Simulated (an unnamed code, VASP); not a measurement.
# Cross-check of Te3As2 (C2/m) between VASP and the unnamed code, part 2 of 2

One calculation is typed for both programs; each brings its own data sets. How far apart do they land? The cell is taken from a series of runs on this material, whose earlier steps may have relaxed, scaled, displaced or heated it; both programs get it as it stands.

VASP 6.6.1 and the unnamed code.

So far: The structure; VASP: relaxation of cell and atoms, PBE.

## Step 3: unnamed code: relaxation of cell and atoms, PBE

Level of this step: the unnamed code beside VASP: Kohn-Sham DFT, plane waves, PBE (unnamed code).

The unnamed code runs on its default PAW (the set named soft_2) files.

The same cell, functional, mesh and smearing now go to the unnamed code.

File input.yaml:

```yaml
crystal:
  lattice:
    - [7.5016392, -2.0175739, 0.0]
    - [7.5016392, 2.0175739, 0.0]
    - [-0.7611168, 0.0, 10.1261521]
  atoms:
    - { symbol: Te, position: [0.04044487, 0.04044487, 0.28838285] }
    - { symbol: Te, position: [0.95955513, 0.95955513, 0.71161715] }
    - { symbol: Te, position: [0.77794379, 0.77794379, 0.3333254] }
    - { symbol: Te, position: [0.22205621, 0.22205621, 0.6666746] }
    - { symbol: Te, position: [0.36834965, 0.36834965, 0.02818835] }
    - { symbol: Te, position: [0.63165035, 0.63165035, 0.97181165] }
    - { symbol: As, position: [0.62122957, 0.62122957, 0.43470719] }
    - { symbol: As, position: [0.37877043, 0.37877043, 0.56529281] }
    - { symbol: As, position: [0.20723748, 0.20723748, 0.14137594] }
    - { symbol: As, position: [0.79276252, 0.79276252, 0.85862406] }
basis:
  ecutwfc: 420
  xc_grid: 2
hamiltonian:
  xc: pbe
kpoints:
  mp_grid: { grid: [7, 7, 3] }
scf:
  occupations: { method: fermi_dirac, width: 0.01 }
  max_iter: 150
output:
  forces: true
  stress: true
relax:
  f_tol: 0.01
  max_steps: 60
  cell: {}
checkpoint:
  write: "../pbe.run"
  compress: false
  write_wavefunctions: false
  write_every: 100000
```

On the command line:

```sh
dft run input.yaml --threads 4 --pin off --max-ram 5652MiB --backend cpu --events-out ev --progress --plain --runs-dir out
```

Numbers of over 12 decimals in the logs are rounded to 6 here.

The log of the run:

```text
Engine: dft, aarch64-unknown-linux-gnu
Pseudopotentials: kind: paw
Pseudopotential: Te, paw, valence charge 16, recommended cutoff 420 eV (normal), Te.paw
Pseudopotential: As, paw, valence charge 15, recommended cutoff 420 eV (normal), As.paw
Functional definition: PBE
  parameter kappa = 0.804
  parameter beta = 0.066725
  exchange = pbe_x(kappa = kappa, mu = beta*pi^2/3)
  correlation = pbe_c(beta = beta)
Crystal: 10 atoms, lattice volume = 306.521 Å³
Basis set: ecut = 420 eV, 5997 PW (Γ), exchange–correlation on 108×108×144 points (8 copies of the dense FFT grid, shifted against one another)
Bands: 94, of which v1, the nominal top of the filled ones, is band 78 counted from 1 (77 counted from 0)
Symmetry: 4 space group operations
Space group: C2/m (ITA 12), of the structure as read, at distance tolerance 6.7e-5 Å
k-points: 44 of 147
Non-local potential: Te, projectors of the file, l = 0: 2, l = 1: 2, l = 2: 2, l = 3: 2
Non-local potential: As, projectors of the file, l = 0: 2, l = 1: 2, l = 2: 3, l = 3: 1
PAW form: soft (Blöchl's): semilocal exchange-correlation on the pseudo side does not see the compensation charge
PAW one-centre angular grid: Te, 590 points (default); XC on 64 Gauss nodes
PAW one-centre angular grid: As, 590 points (default); XC on 64 Gauss nodes
Initial density: superposition of atomic densities (neutral atoms: chi_scale 0, normalization atom), corrected by the library's trained network
Initial wavefunctions: pseudopotential atomic-orbital guess
Functional: x = pbe(κ = 0.804, μ = 0.219515), c = pbe(β = 0.066725)
SCF iter   1: F=—  HF=-61304.425471 eV  |F-HF|=—  |Δ(HF+E_count)|=         —  Δρ=1.80e-3  dr2=3.08e-2  ethr=1.77e-3  ⟨swp⟩=6.2  Hψ=15649  notcnv=0  defer=82
preconditioner: auto → Resta (q_TF=auto, 2.438 Å⁻¹)  ε∞=4.4  [insulator: Δε(μ)=0.482 eV  Ē_g=8.659 eV  σ=0.010 eV  W_gap=1.00  n_scr=72 (ndim 8)  ℏωp=15.9 eV  f_vac=0.037  D(μ)=0.00/eV (n_scr^D=0)  ε∞_Penn≈4.4]
SCF iter   2: F=—  HF=-61304.419040 eV  |F-HF|=—  |Δ(HF+E_count)|=   6.43e-3  Δρ=9.23e-4  dr2=3.87e-3  ethr=1.97e-5  ⟨swp⟩=3.0  Hψ=6545  notcnv=0  defer=438
SCF iter   3: F=—  HF=-61304.419513 eV  |F-HF|=—  |Δ(HF+E_count)|=   4.73e-4  Δρ=5.00e-4  dr2=1.02e-3  ethr=2.48e-6  ⟨swp⟩=2.0  Hψ=4796  notcnv=0  defer=438
SCF iter   4: F=—  HF=-61304.419905 eV  |F-HF|=—  |Δ(HF+E_count)|=   3.92e-4  Δρ=1.38e-4  dr2=1.19e-4  ethr=6.55e-7  ⟨swp⟩=2.0  Hψ=5195  notcnv=0  defer=438
SCF iter   5: F=—  HF=-61304.419944 eV  |F-HF|=—  |Δ(HF+E_count)|=   3.89e-5  Δρ=4.93e-5  dr2=1.31e-5  ethr=7.66e-8  ⟨swp⟩=2.0  Hψ=4753  notcnv=0  defer=438
SCF iter   6: F=—  HF=-61304.420022 eV  |F-HF|=—  |Δ(HF+E_count)|=   7.80e-5  Δρ=1.71e-5  dr2=1.38e-6  ethr=8.40e-9  ⟨swp⟩=2.0  Hψ=5277  notcnv=0  defer=438
SCF iter   7: F=—  HF=-61304.420023 eV  |F-HF|=—  |Δ(HF+E_count)|=   1.58e-6  Δρ=5.83e-6  dr2=1.88e-7  ethr=8.82e-10  ⟨swp⟩=2.0  Hψ=5810  notcnv=0  defer=438
SCF iter   8: F=-61304.420024 eV  HF=-61304.420024 eV  |F-HF|=1.31e-8  |Δ(HF+E_count)|=   7.99e-8  Δρ=2.57e-6  dr2=3.71e-8  ethr=6.41e-11  ⟨swp⟩=4.5  Hψ=13271  notcnv=0
SCF 1 converged in 8 iterations: F = -61304.420024 eV  dr2 = 3.71e-8
  greatest PAW one-centre occupation: 0.999 electrons in one spin orbital (limit 2), on the As atom at site 9 (counted from 0), in its partial waves of l = 2
relax step   1: F+E_penalty+E_count = -61304.42002357 eV  Δ(F+E_penalty+E_count) = +0.000e0 eV  max|allowed force component| = 2.193e-1 eV/Å  Δτ_max = 0.0000 Å  P = +0.791 GPa  Ω = 306.521 Å³  (8 SCF iters, dr2 threshold 1.00e-7 eV, accepted)
[...]
relax step   5: F+E_penalty+E_count = -61304.44913445 eV  Δ(F+E_penalty+E_count) = -9.533e-4 eV  max|allowed force component| = 1.683e-2 eV/Å  Δτ_max = 0.0195 Å  P = +0.018 GPa  Ω = 307.018 Å³  energy of the carried Pulay correction = -6.956e-5 eV  (7 SCF iters, dr2 threshold 8.33e-8 eV, accepted)
[...]
relax step   6: F+E_penalty+E_count = -61304.44927839 eV  Δ(F+E_penalty+E_count) = -1.439e-4 eV  max|allowed force component| = 3.263e-2 eV/Å  Δτ_max = 0.0148 Å  P = -0.001 GPa  Ω = 306.816 Å³  energy of the carried Pulay correction = -4.131e-5 eV  (7 SCF iters, dr2 threshold 1.77e-8 eV, accepted)
[...]
relax step   7: F+E_penalty+E_count = -61304.44950853 eV  Δ(F+E_penalty+E_count) = -2.301e-4 eV  max|allowed force component| = 2.956e-3 eV/Å  Δτ_max = 0.0100 Å  P = -0.003 GPa  Ω = 307.210 Å³  energy of the carried Pulay correction = -9.634e-5 eV  (5 SCF iters, dr2 threshold 6.65e-8 eV, accepted)
[...]
relax step   8: F+E_penalty+E_count = -61304.44962072 eV  Δ(F+E_penalty+E_count) = -1.122e-4 eV  max|allowed force component| = 2.978e-3 eV/Å  Δτ_max = 0.0000 Å  P = -0.003 GPa  Ω = 307.210 Å³  stress off target by 1.06e-2 GPa  SCF on the basis re-selected at this cell (its energy is not comparable with the rows above)  (6 SCF iters)
basis re-selected at this cell: Δ(F+E_penalty+E_count) = -1.122e-4 eV, ΔP = -0.000 GPa vs the last step (what re-selecting the basis moved, of the pressure what is left beyond the Pulay correction that the steps carried, after the strain that the cell walked since its last selection, with what the two solves' SCF thresholds leave and, on support functions, any second-order correction that the steps lacked; it is no m [...]
SCF converged after 6 iterations
Free energy (F): -61304.449621 eV
Harris-Foulkes:  -61304.449621 eV  (|F-HF|=5.82e-11)
Internal energy: -61304.449621 eV  (E = F + TS)
E sigma→0 (E₀):  -61304.449621 eV
Fermi energy:    8.365673 eV
--- Per-component energies (eV) ---
  E_band       = -2673.651984
  E_kinetic    = 1484.695922
  E_local      = -16228.288451  (includes V_loc(G=0)·N_el)
  E_nonlocal   = -4545.534969
  E_hartree    = 9447.931034
  E_xc         = -1059.242547
  E_vxc        = -936.659466  (∫ρ·V_xc dr)
  E_paw        = -35309.617975  (= ΣΔE_a)
  E_vpaw       = -1343.726368  (= ΣTr[D̂ρ^β])
  E_aug_tail   = -0.001102  (compensation charges beyond the density's cutoff)
  E_ewald      = -15094.391532
  E_smearing   = -0.000000  (= −TS)
  E_closure    = -0.000000  (closes the sum)
  Σ components = -61304.449621   (vs F -61304.449621, Δ=0.00e0)
--- Forces (eV/Å), atoms counted from 1 ---
  atom   1  Te    -0.00028451     0.00000000     0.00070089
  atom   2  Te     0.00028451    -0.00000000    -0.00070089
  atom   3  Te    -0.00082346    -0.00000000     0.00115285
  atom   4  Te     0.00082346     0.00000000    -0.00115285
  atom   5  Te    -0.00297815    -0.00000000     0.00294831
  atom   6  Te     0.00297815     0.00000000    -0.00294831
  atom   7  As     0.00220509     0.00000000     0.00030251
  atom   8  As    -0.00220509     0.00000000    -0.00030251
  atom   9  As    -0.00128574    -0.00000000    -0.00198532
  atom  10  As     0.00128574     0.00000000     0.00198532
  max |Σ_I F_I| component: 8.67e-19 eV/Å
--- Stress (GPa, compression-positive) ---
       -0.004146       0.000000       0.005320
        0.000000       0.000523       0.000000
        0.005320       0.000000      -0.006251
  P = ⅓ Tr σ = -0.0033 GPa (-0.033 kbar)
--- Relaxed structure (7 steps of the walk, 7 accepted, 1 SCFs on fresh bases) ---
  F+E_penalty+E_count = -61304.44962072 eV   max|allowed force component| = 2.978e-3 eV/Å   (the final SCF, on the basis selected at the relaxed cell)
  cell:  # Å, volume = 307.2103 Å³
    - [7.483561, -2.035118, -0.099448]
    - [7.483561, 2.035118, -0.099448]
    - [-0.893523, 6.336760655932271e-18, 10.097614]
  atoms:
    - { symbol: Te, position: [0.041560, 0.041560, 0.285671] }
    - { symbol: Te, position: [0.958440, 0.958440, 0.714329] }
    - { symbol: Te, position: [0.781812, 0.781812, 0.335729] }
    - { symbol: Te, position: [0.218188, 0.218188, 0.664271] }
    - { symbol: Te, position: [0.370041, 0.370041, 0.031387] }
    - { symbol: Te, position: [0.629959, 0.629959, 0.968613] }
    - { symbol: As, position: [0.624612, 0.624612, 0.437545] }
    - { symbol: As, position: [0.375388, 0.375388, 0.562455] }
    - { symbol: As, position: [0.205685, 0.205685, 0.140759] }
    - { symbol: As, position: [0.794315, 0.794315, 0.859241] }
```

The job ended after 1.9 min (4 threads of Arm Neoverse V2, shared host; peak memory 1.5 GiB).

Reading the cycles: dr2 is the Hartree energy of the density residual (eV), the measure of convergence; HF is the Harris–Foulkes estimate of the energy, which meets the free energy F at convergence.

## Step 4: Side by side

Known differences besides the potentials themselves: the data sets hold 156 valence electrons in the unnamed code (on its default PAW (the set named soft_2) files) and 56 in VASP; the cutoff is 420 eV in the unnamed code and 500 eV in VASP; the unnamed code adds a Pulay correction to the stress that steers its cell, VASP none. Total energies have different zeros and are not compared.

Compared:

```csv
quantity,unnamed code,VASP,difference
volume (Å³),307.21,306.05,+0.38 %
"edge a after relaxation, in the typed setting (Å)",7.756,7.740,+0.20 %
"edge c after relaxation, in the typed setting (Å)",10.137,10.117,+0.20 %
```

## Step 5: Outcome

```
difference in volume (relaxation of cell and atoms, PBE) : 0.38 %
```

**Reading.** The difference in volume is 0.38 % (relaxation of cell and atoms, PBE), within the 1.2 % picked in this series as the mark of a large difference, as far as the stopping tolerances let one tell. The data sets hold unlike numbers of valence electrons (156 in the unnamed code and 56 in VASP), so part of the differences may come from the potentials. How closely two codes agree says nothing of how well the functional describes the real material.

[Lines on the potential files, build, host, timing and source positions are cut from VASP's logs without a mark.]

[Logs are printed without paths, hosts, clocks, repeated set-up lines and the standing remarks that a program may print on its own settings, such as how far it seeks lower states.]

[Hosts, paths, dates, database ids (printed as entryN), source tags and the programs' standing remarks are cut or masked in the printed files.]

[VASP runs that did not converge can be left out without a line of their own.]
